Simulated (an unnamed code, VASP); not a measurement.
## Cross-check of TiS between VASP and the unnamed code

One calculation is typed for both programs; each brings its own data sets and cutoff. How far apart do they land? The cell is taken from a series of VASP runs on this material, whose earlier steps may have relaxed, scaled or displaced it; both programs get it as it stands.

Main program and level: unnamed code; plane waves, with VASP 6.6.1 beside it; relaxation of cell and atoms at PBEsol.

## Step 1: Starting point

It takes space group P6_3/mmc (No. 194, hexagonal). Conventional cell: a = 3.207 Å, b = 3.207 Å, c = 6.417 Å, α = 90.00°, β = 90.00°, γ = 120.00°. Ti has 6 S at 2.45 Å nearest. Nearest to S lie 6 Ti at 2.45 Å. Farther neighbours and most contacts between anions are not listed.

Structure file:

```cif
data_structure
_symmetry_space_group_name_H-M 'P6_3/mmc'
_symmetry_Int_Tables_number 194
_cell_length_a 3.2066
_cell_length_b 3.2066
_cell_length_c 6.4166
_cell_angle_alpha 90.000
_cell_angle_beta 90.000
_cell_angle_gamma 120.000
_cell_volume 57.14
loop_
_atom_site_label
_atom_site_type_symbol
_atom_site_symmetry_multiplicity
_atom_site_Wyckoff_symbol
_atom_site_fract_x
_atom_site_fract_y
_atom_site_fract_z
_atom_site_occupancy
Ti1 Ti 2 a 0.00000 0.00000 0.50000 1
S1 S 2 c 0.66667 0.33333 0.75000 1
```

## Step 2: unnamed code: relaxation of cell and atoms, PBEsol

The unnamed code runs on its default PAW (the set named soft_2) files.

The relaxed volume is the usual yardstick between codes: its relative difference is about their pressure difference at one cell divided by the bulk modulus.

Input file input.yaml:

```yaml
crystal:
  lattice:
    - [3.2066255582, 0.0, 0.0]
    - [-1.6033127791, 2.7770191939, 0.0]
    - [0.0, 0.0, 6.416614679]
  atoms:
    - { symbol: Ti, position: [0.0, 0.0, 0.5] }
    - { symbol: Ti, position: [0.0, 0.0, 0.0] }
    - { symbol: S, position: [0.6666666667, 0.3333333333, 0.75] }
    - { symbol: S, position: [0.3333333333, 0.6666666667, 0.25] }
hamiltonian:
  xc: pbesol
  pseudopotentials: { kind: paw }
kpoints:
  mp_grid: { grid: [16, 16, 8] }
scf:
  occupations: { method: methfessel_paxton, width: 0.15 }
relax:
  f_tol: 0.01
  max_steps: 60
  cell: { stress_tol: 0.05 }
output:
  forces: true
  stress: true
```

Launch:

```
$ dft run input.yaml --threads 4 --pin off --max-ram 9216MiB --backend cpu --events-out ev --progress --plain --runs-dir out
```

Numbers of over 12 decimals in the logs are rounded to 6 here.

The log of the run:

```text
Engine: dft, aarch64-unknown-linux-gnu
Pseudopotentials: kind: paw
Pseudopotential: Ti, paw, valence charge 12, recommended cutoff 420 eV (normal), Ti.paw
Pseudopotential: S, paw, valence charge 6, recommended cutoff 420 eV (normal), S.paw
Functional definition: PBEsol
  exchange = pbesol_x
  correlation = pbesol_c
Crystal: 4 atoms, lattice volume = 57.139 Å³
Basis set: ecut = 420 eV, 1113 PW (Γ), exchange–correlation on 48×48×90 points (8 copies of the dense FFT grid, shifted against one another)
Bands: 22, of which v1, the nominal top of the filled ones, is band 18 counted from 1 (17 counted from 0)
Symmetry: 24 space group operations
Space group: P63/mmc (ITA 194), of the structure as read, at distance tolerance 3.9e-5 Å
k-points: 150 of 2048
Non-local potential: Ti, projectors of the file, l = 0: 3, l = 1: 2, l = 2: 3, l = 3: 1
Non-local potential: S, projectors of the file, l = 0: 2, l = 1: 2, l = 2: 2
PAW form: soft (Blöchl's): semilocal exchange-correlation on the pseudo side does not see the compensation charge
PAW frozen core: Ti, regenerated for the run's functional, and the local potential with it (the file was generated under x = pbe(κ = 0.804, μ = 0.219515), c = pbe(β = 0.066725))
PAW frozen core: S, regenerated for the run's functional, and the local potential with it (the file was generated under x = pbe(κ = 0.804, μ = 0.219515), c = pbe(β = 0.066725))
PAW one-centre angular grid: Ti, 590 points (default); XC on 64 Gauss nodes
PAW one-centre angular grid: S, 110 points (default); XC on 64 Gauss nodes
Initial density: superposition of atomic densities (neutral atoms: chi_scale 0, normalization atom), corrected by the library's trained network
Initial wavefunctions: pseudopotential atomic-orbital guess
Functional: x = pbesol(κ = 0.804, μ = 0.123457), c = pbesol(β = 0.046)
SCF iter   1: F=—  HF=-6723.974758 eV  |F-HF|=—  |Δ(HF+E_count)|=         —  Δρ=7.81e-3  dr2=3.03e-2  ethr=1.77e-3  ⟨swp⟩=5.0  Hψ=14711  notcnv=0
preconditioner: auto → Kerker (q_TF=auto, 2.526 Å⁻¹)  [metal: Δε(μ)=0.004 eV  Ē_g=7.482 eV  σ=0.150 eV  W_gap=0.02  n_scr=22 (ndim 8)  ℏωp=22.0 eV  f_vac=0.000  D(μ)=2.65/eV (n_scr^D=22)]
SCF iter   2: F=—  HF=-6723.966149 eV  |F-HF|=—  |Δ(HF+E_count)|=   8.61e-3  S|Δr|=    0.00e0  Δρ=3.36e-3  dr2=6.15e-3  ethr=8.43e-5  ⟨swp⟩=2.7  Hψ=6808  notcnv=0
SCF iter   3: F=—  HF=-6723.964647 eV  |F-HF|=—  |Δ(HF+E_count)|=   1.50e-3  S|Δr|=    0.00e0  Δρ=1.03e-3  dr2=6.41e-4  ethr=1.71e-5  ⟨swp⟩=2.1  Hψ=4541  notcnv=0
SCF iter   4: F=—  HF=-6723.964473 eV  |F-HF|=—  |Δ(HF+E_count)|=   1.74e-4  S|Δr|=    0.00e0  Δρ=1.89e-4  dr2=1.82e-5  ethr=1.78e-6  ⟨swp⟩=2.0  Hψ=4740  notcnv=0
SCF iter   5: F=—  HF=-6723.964465 eV  |F-HF|=—  |Δ(HF+E_count)|=   7.75e-6  S|Δr|=    0.00e0  Δρ=3.45e-5  dr2=6.84e-7  ethr=5.05e-8  ⟨swp⟩=2.5  Hψ=4655  notcnv=0
SCF iter   6: F=-6723.964465 eV  HF=-6723.964465 eV  |F-HF|=3.74e-8  |Δ(HF+E_count)|=   3.61e-8  S|Δr|=    0.00e0  Δρ=8.98e-6  dr2=6.09e-8  ethr=2.78e-10  ⟨swp⟩=4.0  Hψ=10877  notcnv=0
SCF 1 converged in 6 iterations: F = -6723.964465 eV  dr2 = 6.09e-8
  greatest PAW one-centre occupation: 0.999 electrons in one spin orbital (limit 2), on the Ti atom at site 1 (counted from 0), in its partial waves of l = 0
relax step   1: F+E_penalty+E_count = -6723.96446526 eV  Δ(F+E_penalty+E_count) = +0.000e0 eV  max|allowed force component| = 4.742e-17 eV/Å  Δτ_max = 0.0000 Å  P = -0.258 GPa  Ω = 57.139 Å³  (6 SCF iters, dr2 threshold 1.00e-7 eV, accepted)
[...]
relax step   2: F+E_penalty+E_count = -6723.96455487 eV  Δ(F+E_penalty+E_count) = -8.962e-5 eV  max|allowed force component| = 7.748e-17 eV/Å  Δτ_max = 0.0000 Å  P = -0.048 GPa  Ω = 57.070 Å³  energy of the carried Pulay correction = +7.691e-6 eV  (3 SCF iters, dr2 threshold 3.54e-7 eV, accepted)
[...]
relax step   3: F+E_penalty+E_count = -6723.96454629 eV  Δ(F+E_penalty+E_count) = +8.585e-6 eV  max|allowed force component| = 7.864e-17 eV/Å  Δτ_max = 0.0000 Å  P = -0.048 GPa  Ω = 57.070 Å³  stress off target by 5.10e-2 GPa  SCF on the basis re-selected at this cell (its energy is not comparable with the rows above)  (5 SCF iters)
[...]
relax step   4: F+E_penalty+E_count = -6723.96455122 eV  Δ(F+E_penalty+E_count) = -4.929e-6 eV  max|allowed force component| = 4.857e-17 eV/Å  Δτ_max = 0.0000 Å  P = +0.007 GPa  Ω = 57.047 Å³  energy of the carried Pulay correction = +2.340e-6 eV  (4 SCF iters, dr2 threshold 6.51e-9 eV, accepted)
[...]
relax step   5: F+E_penalty+E_count = -6723.96454662 eV  Δ(F+E_penalty+E_count) = +4.596e-6 eV  max|allowed force component| = 4.857e-17 eV/Å  Δτ_max = 0.0000 Å  P = +0.007 GPa  Ω = 57.047 Å³  stress off target by 1.32e-2 GPa  SCF on the basis re-selected at this cell (its energy is not comparable with the rows above)  (3 SCF iters)
basis re-selected at this cell: Δ(F+E_penalty+E_count) = +4.596e-6 eV, ΔP = +0.000 GPa vs the last step (what re-selecting the basis moved, of the pressure what is left beyond the Pulay correction that the steps carried, after the strain that the cell walked since its last selection, with what the two solves' SCF thresholds leave and, on support functions, any second-order correction that the steps lacked; it is no m [...]
SCF converged after 3 iterations
Stability not checked: this state was not tested for a lower state beside it, because cold or Methfessel-Paxton smearing, or corrected tetrahedra, fill the levels in a way that the test cannot read (fill_not_monotonic; see scf.lower_state_search)
Free energy (F): -6723.964547 eV
Harris-Foulkes:  -6723.964547 eV  (|F-HF|=1.55e-11)
Internal energy: -6723.961186 eV  (E = F + TS)
E sigma→0 (E₀):  -6723.963706 eV
Entropy (-TS):   -0.003361 eV (-0.840 meV/atom)
Fermi energy:    14.308189 eV
--- Per-component energies (eV) ---
  E_band       = -235.369251
  E_kinetic    = 771.054034
  E_local      = -1802.152796  (includes V_loc(G=0)·N_el)
  E_nonlocal   = 75.513327
  E_hartree    = 749.372687
  E_xc         = -391.863799
  E_vxc        = -426.175192  (∫ρ·V_xc dr)
  E_paw        = -3214.418941  (= ΣΔE_a)
  E_vpaw       = -352.354069  (= ΣTr[D̂ρ^β])
  E_aug_tail   = 0.000226  (compensation charges beyond the density's cutoff)
  E_ewald      = -2911.868592
  E_core_change = 0.402667  (= ΣΔE_core)
  E_smearing   = -0.003361  (= −TS)
  E_closure    = 0.000000  (closes the sum)
  Σ components = -6723.964547   (vs F -6723.964547, Δ=0.00e0)
--- Forces (eV/Å), atoms counted from 1 ---
  atom   1  Ti     0.00000000     0.00000000     0.00000000
  atom   2  Ti    -0.00000000    -0.00000000    -0.00000000
  atom   3  S     -0.00000000     0.00000000     0.00000000
  atom   4  S      0.00000000    -0.00000000    -0.00000000
  max |Σ_I F_I| component: 9.25e-18 eV/Å
--- Stress (GPa, compression-positive) ---
        0.013216       0.000000      -0.000000
       -0.000000       0.013216      -0.000000
       -0.000000      -0.000000      -0.004560
  P = ⅓ Tr σ = 0.0073 GPa (0.073 kbar)
--- Relaxed structure (3 steps of the walk, 3 accepted, 2 SCFs on fresh bases) ---
  F+E_penalty+E_count = -6723.96454662 eV   max|allowed force component| = 4.857e-17 eV/Å   (the final SCF, on the basis selected at the relaxed cell)
  cell:  # Å, volume = 57.0475 Å³
    - [3.205498, 0.0, 0.0]
    - [-1.602749, 2.776043, 0.0]
    - [0.0, 0.0, 6.410837]
  atoms:
    - { symbol: Ti, position: [0, 0, 0.5] }
    - { symbol: Ti, position: [0, 0, 0] }
    - { symbol: S, position: [0.666667, 0.333333, 0.75] }
    - { symbol: S, position: [0.333333, 0.666667, 0.25] }
```

It took 11 s on 4 threads of Arm Neoverse V1, shared host; peak memory 0.48 GiB.

## Step 3: VASP: relaxation of cell and atoms, PBEsol

The same cell, functional, mesh and smearing now go to VASP, with its own data sets and cutoff.

Lines of VASP's logs that name or quote its potential files are left out.

Input file INCAR:

```
SYSTEM = TiS
PREC = Accurate
ENCUT = 520
EDIFF = 1E-07
NELM = 100
ISMEAR = 1
SIGMA = 0.15
LREAL = .FALSE.
ALGO = Normal
GGA = PS
NBANDS = 24
LASPH = .TRUE.
LORBIT = 11
LWAVE = .FALSE.
LCHARG = .FALSE.
KPAR = 4
IBRION = 2
NSW = 50
ISIF = 3
EDIFFG = -0.005
```

Input file POSCAR:

```
TiS
1.0
    3.2066255582      0.0000000000      0.0000000000
   -1.6033127791      2.7770191939      0.0000000000
    0.0000000000      0.0000000000      6.4166146790
Ti S
2 2
Direct
    0.0000000000      0.0000000000      0.5000000000
    0.0000000000      0.0000000000      0.0000000000
    0.6666666667      0.3333333333      0.7500000000
    0.3333333333      0.6666666667      0.2500000000
```

Input file KPOINTS:

```
Automatic mesh
0
Gamma
16 16 8
0 0 0
```

PAW data sets: Ti_sv and S (PBE family, release 64).

Launch:

```
$ mpirun -np 4 vasp_std
```

The log of the run:

```text
[banner, memory and clock lines left out]
running    4 mpi-ranks, on    1 nodes
 distrk:  each k-point on    1 cores,    4 groups
 distr:  one band on    1 cores,    1 groups

 POSCAR found type information on POSCAR TiS
 POSCAR found :  2 types and       4 ions
|                                                                             |
|               ----> ADVICE to this user running VASP <----                  |
|                                                                             |
|     You enforced a specific xc type in the INCAR file but a different       |
|     [... a line on the potential file left out ...]
|     I HOPE YOU KNOW WHAT YOU ARE DOING!                                     |
|                                                                             |

 LDA part: xc-table for (Slater+PW92), standard interpolation
 POSCAR, INCAR and KPOINTS ok, starting setup
 FFT: planning ... GRIDC
 FFT: planning ... GRID_SOFT
 FFT: planning ... GRID
 WAVECAR not read
 entering main loop
       N       E                     dE             d eps       ncg     rms          rms(c)
DAV:   1     0.401028459918E+03    0.40103E+03   -0.17861E+04  7200   0.171E+03
DAV:   2     0.123025190731E+02   -0.38873E+03   -0.38047E+03  7320   0.487E+02
DAV:   3    -0.325491557099E+02   -0.44852E+02   -0.44235E+02 12192   0.146E+02
DAV:   4    -0.350909624916E+02   -0.25418E+01   -0.25306E+01 10248   0.303E+01
DAV:   5    -0.351934799483E+02   -0.10252E+00   -0.10247E+00 10552   0.540E+00    0.189E+01
DAV:   6    -0.318004445922E+02    0.33930E+01   -0.22021E+01  9368   0.412E+01    0.688E+00
DAV:   7    -0.317826293185E+02    0.17815E-01   -0.15028E+00 10200   0.103E+01    0.466E+00
DAV:   8    -0.317698906195E+02    0.12739E-01   -0.14457E-01  8872   0.269E+00    0.116E+00
DAV:   9    -0.317686260027E+02    0.12646E-02   -0.19336E-02  9984   0.104E+00    0.454E-01
DAV:  10    -0.317695809893E+02   -0.95499E-03   -0.25960E-03  8688   0.495E-01    0.163E-01
DAV:  11    -0.317694930716E+02    0.87918E-04   -0.69527E-04 11080   0.235E-01    0.492E-02
DAV:  12    -0.317694941063E+02   -0.10347E-05   -0.48827E-05  9264   0.564E-02    0.989E-03
DAV:  13    -0.317694933195E+02    0.78681E-06   -0.28338E-06 10088   0.170E-02    0.790E-03
DAV:  14    -0.317694941621E+02   -0.84257E-06   -0.10376E-06  8672   0.924E-03    0.873E-04
DAV:  15    -0.317694941582E+02    0.38644E-08   -0.43217E-08  5768   0.176E-03
   1 F= -.31769494E+02 E0= -.31768386E+02  d E =-.317695E+02
 curvature:   0.00 expect dE= 0.000E+00 dE for cont linesearch  0.000E+00
 trial: gam= 0.00000 g(F)=  0.487E-47 g(S)=  0.280E-05 ort = 0.000E+00 (trialstep = 0.100E+01)
 search vector abs. value=  0.280E-05
 reached required accuracy - stopping structural energy minimisation
```

From OUTCAR (step 3):

```text
ion  position               nearest neighbor table
   1  0.000  0.000  0.500-   3 2.45   4 2.45   3 2.45   4 2.45   3 2.45   4 2.45
   2  0.000  0.000  0.000-   3 2.45   4 2.45   3 2.45   4 2.45   3 2.45   4 2.45
   3  0.667  0.333  0.750-   1 2.45   2 2.45   1 2.45   2 2.45   1 2.45   2 2.45
   4  0.333  0.667  0.250-   1 2.45   2 2.45   1 2.45   2 2.45   1 2.45   2 2.45

  LATTYP: Found a hexagonal cell.
 ALAT       =     3.2066255582
 C/A-ratio  =     2.0010489415

 Subroutine GETGRP returns: Found 24 space group operations
 (whereof 12 operations were pure point group operations)

The static configuration has the point symmetry D_3d.
 The point group associated with its full space group is D_6h.

 Found    150 irreducible k-points:

   k-points           NKPTS =    150   k-points in BZ     NKDIM =    150   number of bands    NBANDS=     24

   dimension x,y,z NGX =    24 NGY =   24 NGZ =   48
   dimension x,y,z NGXF=    48 NGYF=   48 NGZF=   96

   ENCUT  =  520.0 eV  38.22 Ry    6.18 a.u.   5.96  5.96 11.93*2*pi/ulx,y,z

   NELECT =      36.0000    total number of electrons

 k-points in reciprocal lattice and weights: Automatic mesh
   0.00000000  0.00000000  0.00000000       0.000
   0.06250000  0.00000000  0.00000000       0.003
   0.12500000  0.00000000  0.00000000       0.003
   0.18750000  0.00000000  0.00000000       0.003
   0.25000000  0.00000000  0.00000000       0.003
   0.31250000  0.00000000  0.00000000       0.003
   0.37500000  0.00000000  0.00000000       0.003
   0.43750000  0.00000000  0.00000000       0.003
   0.50000000  0.00000000  0.00000000       0.001
[...]
0.37500000  0.25000000  0.50000000       0.003
   0.31250000  0.31250000  0.50000000       0.003

 average (electrostatic) potential at core
       1 -70.5014       2 -70.5014       3 -82.4299       4 -82.4299

 E-fermi :  10.4002

 k-point     1 :       0.0000    0.0000    0.0000
  band No.  band energies     occupation
    ...
     17       9.0561      2.00000
     18      10.1156      2.02195
     19      10.1156      2.02195
     20      10.4361      0.60784
     21      10.4361      0.60784
     22      11.8661     -0.00000
     23      11.8661     -0.00000
     24      12.1255     -0.00000

 k-point     2 :       0.0625    0.0000    0.0000
  band No.  band energies     occupation
    ...
     15       7.9879      2.00000
     16       8.7090      2.00000
     17       8.8294      2.00000
     18      10.1736      2.05435
     19      10.2156      2.07091
     20      10.5776     -0.07033
     21      10.6869     -0.02109
     22      11.8481     -0.00000
     23      11.8816     -0.00000
     24      12.1424     -0.00000

 k-point     3 :       0.1250    0.0000    0.0000
  band No.  band energies     occupation
    ...
     15       7.3781      2.00000
     16       8.4132      2.00000
     17       8.4671      2.00000
     18      10.3415      1.60953
     19      10.3885      1.13189
     20      10.7724     -0.00252
     21      11.1671     -0.00000
     22      11.8012     -0.00000
     23      11.9828     -0.00000
     24      12.2035     -0.00000

  Total       -0.0077889     -0.0077889     -0.0105168      0.0000000      0.0000000      0.0000000
  in kB       -0.2184008     -0.2184008     -0.2948902      0.0000000      0.0000000      0.0000000
  external PRESSURE =      -0.2438972 kB  Pullay stress =       0.0000000 kB

  energy-cutoff  :      520.00
  volume of cell :       57.14
      direct lattice vectors                 reciprocal lattice vectors
     3.206625558  0.000000000  0.000000000     0.311854310  0.180049170  0.000000000
    -1.603312779  2.777019194  0.000000000     0.000000000  0.360098339  0.000000000
     0.000000000  0.000000000  6.416614679     0.000000000  0.000000000  0.155845418

 POSITION                                       TOTAL-FORCE (eV/Angst)
 -----------------------------------------------------------------------------------
      0.00000      0.00000      3.20831         0.000000      0.000000     -0.000000
      0.00000      0.00000      0.00000         0.000000      0.000000     -0.000000
      1.60331      0.92567      4.81246        -0.000000      0.000000     -0.000000
     -0.00000      1.85135      1.60415         0.000000     -0.000000      0.000000
 -----------------------------------------------------------------------------------
    total drift:                               -0.000000      0.000000      0.000000

  FREE ENERGIE OF THE ION-ELECTRON SYSTEM (eV)
  ---------------------------------------------------
  free  energy   TOTEN  =       -31.7694941582 eV

  energy  without entropy=      -31.7661705004  energy(sigma->0) =      -31.76838627

 reached required accuracy - stopping structural energy minimisation

 total charge
# of ion       s       p       d       tot
------------------------------------------
    1        2.158   6.149   2.053  10.360
    2        2.158   6.149   2.053  10.360
    3        1.310   2.441   0.000   3.751
    4        1.310   2.441   0.000   3.751
--------------------------------------------------
tot          6.935  17.181   4.106  28.222

[... 3 further parts left out ...]
```

This run has no spin polarisation, so a moment on Ti, if there is one, isn't seen. The run keeps the 24 symmetry operations of its start, so it cannot find a distortion of lower symmetry.

## Step 4: Side by side

Known differences besides the potentials themselves: both relaxations stop at a tolerance, which leaves soft axes loose, and VASP keeps its plane-wave basis; the cutoff is 420 eV in the unnamed code and 520 eV in VASP; the unnamed code makes its cores anew for this functional, VASP keeps those of its PBE data sets; the unnamed code adds a Pulay correction to the stress that steers its cell, VASP none. Total energies have different zeros and are not compared.

Both answers:

| quantity | unnamed code | VASP | difference |
| --- | --- | --- | --- |
| volume (Å³) | 57.05 | 57.14 | -0.16 % |
| edge a after relaxation, in the typed setting (Å) | 3.205 | 3.207 | -0.03 % |
| edge c after relaxation, in the typed setting (Å) | 6.411 | 6.417 | -0.09 % |

The walks stopped with 0.01 GPa left in the unnamed code and -0.02 GPa in VASP; each walk ends within a tolerance, so the volume difference is uncertain by about these residues over the bulk modulus, most in soft cells.

## Step 5: Results

```
difference in volume (relaxation of cell and atoms, PBEsol) : -0.16 %
```

What this shows: The difference in volume is -0.16 % (relaxation of cell and atoms, PBEsol), within the 1.2 % picked in this series as the mark of a large difference, as far as the stopping tolerances let one tell. How closely two codes agree says nothing of how well the functional describes the real material.

[Lines on the potential files, build, host, timing and source positions are cut from VASP's logs without a mark.]

[Logs are printed without paths, hosts, clocks, repeated set-up lines and the standing remarks that a program may print on its own settings, such as how far it seeks lower states.]

[Hosts, paths, dates, database ids (printed as entryN), source tags and the programs' standing remarks are cut or masked in the printed files.]
